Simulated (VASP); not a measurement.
# Cs, self-consistent run: which settings are enough?

Cs, I4/mmm (no. 139), 1 atom in the cell. PBE; PAW potentials Cs_sv (PBE set). VASP 6.6.1.

Wanted: energy within 2 meV/atom; stress within 0.2 GPa.

What the run is for: all; Accuracy asked: standard.

POSCAR:
```
Cs
1.0
   -3.1284650614      3.1284650614      3.0971804108
    3.1284650614     -3.1284650614      3.0971804108
    3.1284650614      3.1284650614     -3.0971804108
Cs
1
Direct
    0.0000000000      0.0000000000      0.0000000000
```

The series start from Plane-wave cutoff (eV): 290; Smearing width (eV): 0.07; k-point mesh: 8 × 8 × 8; Precision mode (PREC): Accurate; Electronic threshold (eV): 1e-6; Bands in all (NBANDS): 14; Aspherical gradient terms in the spheres (LASPH): yes; Electronic algorithm: ALGO=Normal; Use of symmetry (ISYM): defaults; Density mixing: defaults. Each series keeps the choices made before it, and each single choice may use up half of a tolerance.

## Plane-wave cutoff (eV)

| Plane-wave cutoff (eV) | Energy less reference (meV/atom) | Stress, largest deviation (GPa) | SCF iterations | Time (s) |
|---|---|---|---|---|
| 180 | 3.0 | 0.47 | 10 | 12 |
| 220 | 0.5 | 0.07 | 11 | 25 |
| 250 | -0.5 | 0.02 | 10 | 24 |
| 290 | -0.1 | 0.02 | 10 | 32 |
| 330 | 0.3 | 0.02 | 9 | 25 |
| 380 | 0.2 | 0.01 | 10 | 38 |
| 460 | 0.0 | 0.00 | 10 | 74 |
| 580 (reference) | 0.0 | 0.00 | 10 | 87 |

Chosen: 220, the loosest value from which every tighter one stays within half of the tolerance.

## Smearing width (eV)

| Smearing width (eV) | Energy less reference (meV/atom) | Stress, largest deviation (GPa) | SCF iterations | Time (s) |
|---|---|---|---|---|
| 0.3 | -6.9 | 0.01 | 11 | 25 |
| 0.2 | -4.6 | 0.01 | 11 | 21 |
| 0.15 | -3.2 | 0.01 | 11 | 28 |
| 0.1 | -1.7 | 0.01 | 11 | 19 |
| 0.07 | -0.9 | 0.01 | 11 | 25 |
| 0.04 (reference) | 0.0 | 0.00 | 11 | 27 |

Chosen: 0.07.

## k-point mesh

| k-point mesh | Energy less reference (meV/atom) | Stress, largest deviation (GPa) | SCF iterations | Time (s) |
|---|---|---|---|---|
| 3 × 3 × 3 | -73.6 | 0.08 | 9 | 3.2 |
| 4 × 4 × 4 | 54.5 | 0.05 | 11 | 8.1 |
| 5 × 5 × 5 | -5.9 | 0.05 | 9 | 7.6 |
| 6 × 6 × 6 | 12.7 | 0.01 | 11 | 11 |
| 7 × 7 × 7 | -3.9 | 0.01 | 11 | 12 |
| 8 × 8 × 8 | 3.9 | 0.00 | 11 | 25 |
| 10 × 10 × 10 | 1.8 | 0.00 | 11 | 30 |
| 12 × 12 × 12 (reference) | 0.0 | 0.00 | 11 | 57 |

Chosen: 12 × 12 × 12; the next looser run is off by more than half of the tolerance, so convergence isn't shown beyond this value.

## Precision mode (PREC)

| Precision mode (PREC) | Energy less reference (meV/atom) | Stress, largest deviation (GPa) | SCF iterations | Time (s) |
|---|---|---|---|---|
| SingleN | -6.2 | 0.22 | 10 | 26 |
| Normal | 0.1 | 0.00 | 10 | 21 |
| Single | 0.8 | 0.01 | 9 | 40 |
| Accurate (reference) | 0.0 | 0.00 | 11 | 57 |

Chosen: Normal.

## Electronic threshold (eV)

| Electronic threshold (eV) | Energy less reference (meV/atom) | Stress, largest deviation (GPa) | SCF iterations | Time (s) |
|---|---|---|---|---|
| 0.001 | 1.3 | 0.45 | 6 | 14 |
| 0.0001 | 0.0 | 0.02 | 8 | 18 |
| 1e-5 | 0.0 | 0.00 | 9 | 18 |
| 1e-6 | 0.0 | 0.00 | 10 | 21 |
| 1e-7 | 0.0 | 0.00 | 11 | 29 |
| 1e-8 (reference) | 0.0 | 0.00 | 13 | 35 |

Chosen: 0.0001.

## Bands in all (NBANDS)

| Bands in all (NBANDS) | Energy less reference (meV/atom) | Stress, largest deviation (GPa) | SCF iterations | Time (s) |
|---|---|---|---|---|
| 6 | 0.0 | 0.00 | 8 | 12 |
| 7 | 0.0 | 0.00 | 8 | 9.8 |
| 9 | 0.0 | 0.00 | 8 | 17 |
| 11 | 0.0 | 0.01 | 8 | 13 |
| 14 | 0.0 | 0.01 | 8 | 18 |
| 23 (reference) | 0.0 | 0.00 | 8 | 24 |

Chosen: 6.

## Aspherical gradient terms in the spheres (LASPH)

| Aspherical gradient terms in the spheres (LASPH) | Energy less reference (meV/atom) | Stress, largest deviation (GPa) | SCF iterations | Time (s) |
|---|---|---|---|---|
| no | 0.0 | 0.00 | 8 | 7.6 |
| yes (reference) | 0.0 | 0.00 | 8 | 12 |

Chosen: no.

## Electronic algorithm

| Electronic algorithm | Energy less reference (meV/atom) | Stress, largest deviation (GPa) | SCF iterations | Time (s) |
|---|---|---|---|---|
| ALGO=Normal | 0.0 | 0.00 | 8 | 7.6 |
| ALGO=Fast | 0.0 | 0.05 | 8 | 8.7 |
| ALGO=VeryFast | 2.0 | 0.06 | 15 | 16 |
| ALGO=All ISEARCH=1 | 0.0 | 0.01 | 9 | 10 |
| ALGO=All ISEARCH=0 | 0.0 | 0.01 | 9 | 8.4 |
| ALGO=Damped TIME=0.4 | 0.1 | 0.01 | 15 | 11 |
| ALGO=Damped TIME=0.1 | 0.1 | 0.01 | 22 | 17 |

Chosen: ALGO=Normal; no other choice that stays within half of the tolerance saves 30 % of the time.

## Use of symmetry (ISYM)

| Use of symmetry (ISYM) | Energy less reference (meV/atom) | Stress, largest deviation (GPa) | SCF iterations | Time (s) |
|---|---|---|---|---|
| defaults | 0.0 | 0.00 | 8 | 7.6 |
| ISYM=1 | 0.0 | 0.00 | 8 | 10 |
| ISYM=0 | 0.0 | 0.00 | 8 | 44 |
| ISYM=-1 | 0.0 | 0.00 | 8 | 78 |

Chosen: defaults.

## Density mixing

| Density mixing | Energy less reference (meV/atom) | Stress, largest deviation (GPa) | SCF iterations | Time (s) |
|---|---|---|---|---|
| defaults | 0.0 | 0.00 | 8 | 7.6 |
| AMIN=0.01 | 0.0 | 0.00 | 8 | 9.5 |
| INIMIX=0 | 0.0 | 0.02 | 9 | 8.2 |
| AMIX=0.1 | 0.0 | 0.01 | 9 | 11 |
| BMIX=0.5 | 0.0 | 0.02 | 9 | 12 |
| AMIX=0.6 | 0.0 | 0.00 | 8 | 6.3 |
| AMIX=0.8 | 0.0 | 0.01 | 8 | 8.8 |

Chosen: AMIX=0.6; it saves 1.3 s of 7.6, so defaults would do nearly as well.

## All choices together

| Input | Energy less reference (meV/atom) | Stress, largest deviation (GPa) | Time (s) |
|---|---|---|---|
| the program's defaults (naive) | -73.2 | 0.13 | 1.6 |
| chosen settings | 0.3 | 0.06 | 6.3 |
| reference settings throughout | 0.0 | 0.00 | 514 |

The chosen settings stay within the tolerance of the reference run, but the reference itself isn't shown to be converged in: k-point mesh.

Values of the reference run: Stress: -0.06147, 0, 0, 0, -0.06147, 0, 0, 0, -0.07131 GPa.

## The input

INCAR:
```
ALGO     = Normal         # electronic algorithm
AMIX     = 0.6          
EDIFF    = 1E-4           # SCF threshold, eV
ENCUT    = 220            # plane-wave cutoff, eV
GGA      = PE             # functional
GGA_COMPAT= F            
ISIF     = 2              # what is computed and relaxed
ISMEAR   = 0              # smearing method
LASPH    = F              # aspherical terms in the spheres
LCHARG   = F              # write CHGCAR
LREAL    = F              # projectors in reciprocal space
LWAVE    = F              # write WAVECAR
NBANDS   = 6              # bands
NELM     = 120            # most SCF steps
PREC     = Normal         # precision mode
SIGMA    = 0.07           # smearing width, eV
```

KPOINTS:
```
Automatic mesh
0
Gamma
  12 12 12
  0 0 0
```

Commands:
```
cat potpaw_PBE.64/Cs_sv/POTCAR > POTCAR
mpirun -np 1 vasp_std > vasp.out
```

The chosen input took VASP 6.6.1 6.3 s on 1 core (Intel Xeon Platinum 8488C (Sapphire Rapids)), a shared host.

## An input that fails: smearing far too wide

It runs to its end, but against the unchanged starting input it is off by 16.3 meV/atom in the energy, 0.07 GPa in the stress.

Changes against the starting input:
```
- SIGMA = 0.07
- NELM = 120
+ SIGMA = 1.0
+ NELM = 73
```
